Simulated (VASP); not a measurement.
# TiRh (Pm-3m) in VASP: a series of runs, part 2 of 2

VASP 6.6.1.

## 4. Relaxation of cell and atoms, r2SCAN, target pressure 20 GPa, at which the enthalpy is minimised

File POSCAR:

```
TiRh
1.0
    3.1152000000      0.0000000000      0.0000000000
    0.0000000000      3.1152000000      0.0000000000
    0.0000000000      0.0000000000      3.1152000000
Ti Rh
1 1
Direct
    0.5000000000      0.5000000000      0.5000000000
    0.0000000000      0.0000000000      0.0000000000
```

File INCAR.step1:

```
PREC = Accurate
ENCUT = 550
ISMEAR = -1
SIGMA = 0.05
LREAL = False
LASPH = True
NELM = 120
GGA = PE
ALGO = Normal
EDIFF = 1E-5
LWAVE = True
LCHARG = False
GGA_COMPAT = False
IBRION = 2
ISIF = 3
EDIFFG = -0.005
NELMIN = 4
NSW = 100
```

File INCAR.step2:

```
PREC = Accurate
ENCUT = 550
EDIFF = 1E-7
ISMEAR = -1
SIGMA = 0.05
LREAL = False
LASPH = True
NELM = 120
ALGO = Normal
ISIF = 3
LWAVE = False
LCHARG = False
METAGGA = R2SCAN
LMIXTAU = True
IBRION = 2
NSW = 80
EDIFFG = -0.01
PSTRESS = 200.0
ISTART = 1
GGA_COMPAT = False
NELMIN = 4
```

File KPOINTS:

```
regular mesh
0
Gamma
  7 7 7
```

Potentials or basis: VASP PAW PBE potentials, release 64 (Ti_sv, Rh_pv).

Command:

```console
> cat potpaw_PBE.64/Ti_sv/POTCAR potpaw_PBE.64/Rh_pv/POTCAR > POTCAR
> cp INCAR.step1 INCAR
> mpirun -np 1 vasp_std > vasp.out
> cp INCAR.step2 INCAR
> mpirun -np 1 vasp_std > vasp.out
```

OUTCAR:

```text
PREC = Accurate
   ENCUT = 550
   EDIFF = 1E-7
   ISMEAR = -1
   LREAL = False
   LASPH = True
   NELM = 120
   ISIF = 3
   METAGGA = R2SCAN
   IBRION = 2
   NSW = 80
   EDIFFG = -0.01
   PSTRESS = 200.0
   ISTART = 1
   NELMIN = 4

 ion  position               nearest neighbor table
   1  0.500  0.500  0.500-   2 2.70   2 2.70   2 2.70   2 2.70   2 2.70   2 2.70   2 2.70   2 2.70

   2  0.000  0.000  0.000-   1 2.70   1 2.70   1 2.70   1 2.70   1 2.70   1 2.70   1 2.70   1 2.70

  LATTYP: Found a simple cubic cell.
 ALAT       =     3.1152000000

  Lattice vectors:

 A1 = (   3.1152000000,   0.0000000000,   0.0000000000)
 A2 = (   0.0000000000,   3.1152000000,   0.0000000000)
 A3 = (   0.0000000000,   0.0000000000,   3.1152000000)

Analysis of symmetry for initial positions (statically):
=====================================================================
 Subroutine PRICEL returns:
 Original cell was already a primitive cell.

 Routine SETGRP: Setting up the symmetry group for a
 simple cubic supercell.

 Subroutine GETGRP returns: Found 48 space group operations
 (whereof 48 operations were pure point group operations)
 out of a pool of 48 trial point group operations.

The static configuration has the point symmetry O_h .

Analysis of symmetry for dynamics (positions and initial velocities):
=====================================================================
 Subroutine PRICEL returns:
 Original cell was already a primitive cell.

 Routine SETGRP: Setting up the symmetry group for a
 simple cubic supercell.

 Subroutine GETGRP returns: Found 48 space group operations
 (whereof 48 operations were pure point group operations)
 out of a pool of 48 trial point group operations.

The dynamic configuration has the point symmetry O_h .

 Subroutine INISYM returns: Found 48 space group operations
[... 93 lines left out ...]
   LREAL  =      F    real-space projection
   EDIFFG = -.1E-01   stopping-criterion for IOM
   NSW    =     80    number of steps for IOM
   IBRION =      2    ionic relax: 0-MD 1-quasi-New 2-CG
   NFREE  =      1    steps in history (QN), initial steepest desc. (CG)
   ISIF   =      3    stress and relaxation
   ISYM   =      2    0-nonsym 1-usesym 2-fastsym
   POTIM  = 0.5000    time-step for ionic-motion
   TEBEG  =    0.0;   TEEND  =   0.0 temperature during run
   PSTRESS=  200.0 pullay stress
   NELECT =      27.0000    total number of electrons
   NUPDOWN=      -1.0000    fix difference up-down
   EMIN   =  10.00;   EMAX   =-10.00  energy-range for DOS
   EFERMI =   0.00;   METHOD = LEGACY
   ISMEAR =    -1;   SIGMA  =   0.05  broadening in eV -4-tet -1-fermi 0-gaus
   EFERMI_NEDOS =   21; number of points for ismear=-14 and -15
   IALGO  =     38    algorithm
   IMIX   =      4    mixing-type and parameters
     AMIX     =   0.40;   BMIX     =  1.00
     AMIX_MAG =   1.60;   BMIX_MAG =  1.00
  volume/ion in A,a.u.               =      15.12       102.01
  Fermi-wavevector in a.u.,A,eV,Ry     =   1.576559  2.979264 33.817789  2.485537
  Thomas-Fermi vector in A             =   2.677374
   LORBIT       =      0    0 simple, 1 ext, 2 COOP (PROOUT), +10 PAW based schemes
   METAGGA = R2SCAN    functional components
   LHFCALC =     F    Hartree Fock is set to
   AEXX    =    0.0000 exact exchange contribution
   IVDW    =     0    specifies the selected vdW correction
   LEPSILON=     F    determine dielectric tensor
   LRPA    =     F    only Hartree local field effects (RPA)
 conjugate gradient relaxation of ions
 non-spin polarized calculation
  energy-cutoff  :      550.00
  volume of cell :       30.23
 maximum number of plane-waves:       903
 NGX is ok and might be reduce to    24
   NGX = 11   NGY = 11   NGZ = 11

--------------------------------------- Ionic step        1  -------------------------------------------

 number of electron      27.0000005 magnetization

 Free energy of the ion-electron system (eV)
  ---------------------------------------------------
  ext. energy  EPLUGINS =         0.00000000
  ---------------------------------------------------
  free energy    TOTEN  =       -38.63197221 eV

  energy without entropy =      -38.59676532  energy(sigma->0) =      -38.61436876

------------------------ aborting loop because EDIFF is reached ----------------------------------------

  FORCE on cell =-STRESS in cart. coord.  units (eV):
  Direction    XX          YY          ZZ          XY          YZ          ZX
  --------------------------------------------------------------------------------------
  -------------------------------------------------------------------------------------
  Total       -0.7680338     -0.7680338     -0.7680338     -0.0000000     -0.0000000      0.0000000
  in kB      -40.7036293    -40.7036293    -40.7036293     -0.0000000     -0.0000000      0.0000000
  external PRESSURE =    -240.7036293 kB  Pullay stress =     200.0000000 kB
[... 139 lines left out ...]
--------------------------------------- Ionic step        5  -------------------------------------------

 number of electron      26.9999990 magnetization

 Free energy of the ion-electron system (eV)
  ---------------------------------------------------
  ext. energy  EPLUGINS =         0.00000000
  ---------------------------------------------------
  free energy    TOTEN  =       -38.50262817 eV

  energy without entropy =      -38.47461103  energy(sigma->0) =      -38.48861960

 E-fermi :  12.4058     XC(G=0): -14.5477

 val. band max:       12.3745279474   @ k =   0.4286   0.4286   0.2857
 cond. band min:      12.4387042925   @ k =   0.4286   0.2857   0.2857
 fundamental gap:      0.0641763450
 Fermi energy:        12.4058283774

 k-point     1 :       0.0000    0.0000    0.0000
  band No.  band energies     occupation
      1     -47.5084      2.00000
      2     -36.2908      2.00000
      3     -36.2908      2.00000
      4     -36.2908      2.00000
      5     -22.5828      2.00000
      6     -22.5828      2.00000
[... 422 lines left out ...]
  energy  without entropy=      -38.4746110342  energy(sigma->0) =      -38.48861960

  enthalpy is  TOTEN    =       -35.1052533624 eV   P V=        3.3973748049

 reached required accuracy - stopping structural energy minimisation
```

It took 6.6 min on 1 thread of Intel Xeon 8259CL, shared host; peak memory 0.16 GiB.

Results:

* Free energy: -38.5026 eV
* Relaxed volume: 13.61 Å³/atom
* Relaxed cell: a = 3.008 Å, b = 3.008 Å, c = 3.008 Å, α = 90.00°, β = 90.00°, γ = 90.00°
* Space group after relaxing (to 0.1 Å): Pm-3m (No. 221)
* Energy change on relaxing (the run minimises the enthalpy): +64.7 meV/atom
* Ionic steps: 5
* Pressure after relaxing: 20.0 GPa
* Band gap on the k mesh: zero (an odd number of electrons rules out a gap without spin polarisation)

Step by step:
```csv
step,energy change (eV),largest force (eV/Å),pressure (GPa),volume (Å³)
1,0.0000,0.0000,-4.07,30.23
2,2.5471,0.0000,132.25,21.34
3,0.0979,0.0000,17.30,27.49
4,0.1207,0.0000,19.28,27.29
5,0.1293,0.0000,20.03,27.22
```

Final structure:
```xyz
2
Lattice="3.0080 0.0000 0.0000 0.0000 3.0080 0.0000 0.0000 0.0000 3.0080" Properties=species:S:1:pos:R:3 pbc="T T T"
Ti    1.5040    1.5040    1.5040
Rh    0.0000    0.0000    0.0000
```

Caveat: the cell is relaxed towards a set pressure, so the run minimises the enthalpy, not the energy; the PAW data sets were made with another functional, which shifts forces and pressure a little.

## 5. Relaxation of cell and atoms, r2SCAN, target pressure 30 GPa, at which the enthalpy is minimised

POSCAR is that of step 4.

File INCAR.step1:

```
SYSTEM = TiRh
ALGO     = Normal         ! electronic algorithm
EDIFF    = 1E-5           ! SCF threshold, eV
EDIFFG   = -0.005         ! ionic threshold
ENCUT    = 550            ! plane-wave cutoff, eV
GGA      = PE             ! functional
GGA_COMPAT= .FALSE.      
IBRION   = 2              ! ionic algorithm
ISIF     = 3              ! what is computed and relaxed
ISMEAR   = -1             ! smearing method
LASPH    = .TRUE.         ! aspherical terms in the spheres
LCHARG   = .FALSE.        ! write CHGCAR
LREAL    = .FALSE.        ! projectors in reciprocal space
LWAVE    = .TRUE.         ! write WAVECAR
NELM     = 120            ! most SCF steps
NELMIN   = 4            
NSW      = 100            ! ionic steps
PREC     = Accurate       ! precision mode
SIGMA    = 0.05           ! smearing width, eV
```

File INCAR.step2:

```
SYSTEM = TiRh
ALGO     = Normal         ! electronic algorithm
EDIFF    = 1E-7           ! SCF threshold, eV
EDIFFG   = -0.01          ! ionic threshold
ENCUT    = 550            ! plane-wave cutoff, eV
GGA_COMPAT= .FALSE.      
IBRION   = 2              ! ionic algorithm
ISIF     = 3              ! what is computed and relaxed
ISMEAR   = -1             ! smearing method
ISTART   = 1            
LASPH    = .TRUE.         ! aspherical terms in the spheres
LCHARG   = .FALSE.        ! write CHGCAR
LMIXTAU  = .TRUE.       
LREAL    = .FALSE.        ! projectors in reciprocal space
LWAVE    = .FALSE.        ! write WAVECAR
METAGGA  = R2SCAN         ! meta-GGA
NELM     = 120            ! most SCF steps
NELMIN   = 4            
NSW      = 80             ! ionic steps
PREC     = Accurate       ! precision mode
PSTRESS  = 300.0        
SIGMA    = 0.05           ! smearing width, eV
```

File KPOINTS:

```
k-points
0
G
  7 7 7
  0 0 0
```

Command:

```console
> cat potpaw_PBE.64/Ti_sv/POTCAR potpaw_PBE.64/Rh_pv/POTCAR > POTCAR
> cp INCAR.step1 INCAR
> mpirun -np 1 vasp_std > vasp.out
> cp INCAR.step2 INCAR
> mpirun -np 1 vasp_std > vasp.out
```

Wall time 7 min (1 thread of Intel Xeon 8259CL, shared host); peak memory 0.16 GiB.

Results (log left out):

```
Free energy                                                : -38.3660 eV
Relaxed volume                                             : 13.17 Å³/atom
Relaxed cell                                               : a = 2.975 Å, b = 2.975 Å, c = 2.975 Å, α = 90.00°, β = 90.00°, γ = 90.00°
Space group after relaxing (to 0.1 Å)                      : Pm-3m (No. 221)
Energy change on relaxing (the run minimises the enthalpy) : +133.0 meV/atom
Ionic steps                                                : 5
Pressure after relaxing                                    : 30.0 GPa
Band gap on the k mesh                                     : zero (an odd number of electrons rules out a gap without spin polarisation)
```

The path:
| step | energy change (eV) | largest force (eV/Å) | pressure (GPa) | volume (Å³) |
| --- | --- | --- | --- | --- |
| 1 | 0.0000 | 0.0000 | -4.07 | 30.23 |
| 2 | 6.3110 | 0.0000 | 270.23 | 18.24 |
| 3 | 0.1742 | 0.0000 | 23.57 | 26.89 |
| 4 | 0.2334 | 0.0000 | 27.84 | 26.52 |
| 5 | 0.2660 | 0.0000 | 30.00 | 26.34 |

Final structure:
```
CELL_PARAMETERS angstrom
2.97521 0.00000 0.00000
0.00000 2.97521 0.00000
0.00000 0.00000 2.97521
ATOMIC_POSITIONS crystal
Ti 0.50000 0.50000 0.50000
Rh 0.00000 0.00000 0.00000
```

Levels at points of the mesh, in eV from the Fermi level:
```
           k point  band 9  band 10  band 11  band 12  band 13  band 14  band 15  band 16  band 17
(0.00, 0.00, 0.00)   -6.67    -6.67    -3.06    -3.06    -3.06     0.89     0.89     2.98     2.98
```

Caveat: the cell is relaxed towards a set pressure, so the run minimises the enthalpy, not the energy; the PAW data sets were made with another functional, which shifts forces and pressure a little.

## 6. The runs side by side

| cell | gap on the mesh (eV) | pressure (GPa) |
| --- | --- | --- |
| relaxed | none | 0.0 |
| relaxed to 10 GPa | none | 10.0 |
| relaxed to 20 GPa | none | 20.0 |
| relaxed to 30 GPa | none | 30.0 |

Alike in all rows: task relaxation of cell and atoms; level r2SCAN; potentials or basis VASP PAW PBE potentials, release 64 (Ti_sv, Rh_pv); no spin polarisation; k mesh 7 × 7 × 7; cutoff (eV) 550; smearing fermi-dirac 0.05 eV.

Caveats: the PAW data sets were made with another functional, which shifts forces and pressure a little; the cell is relaxed towards a set pressure, so the run minimises the enthalpy, not the energy (at least some runs).

Absolute energies hang on the potentials; compare differences alone.
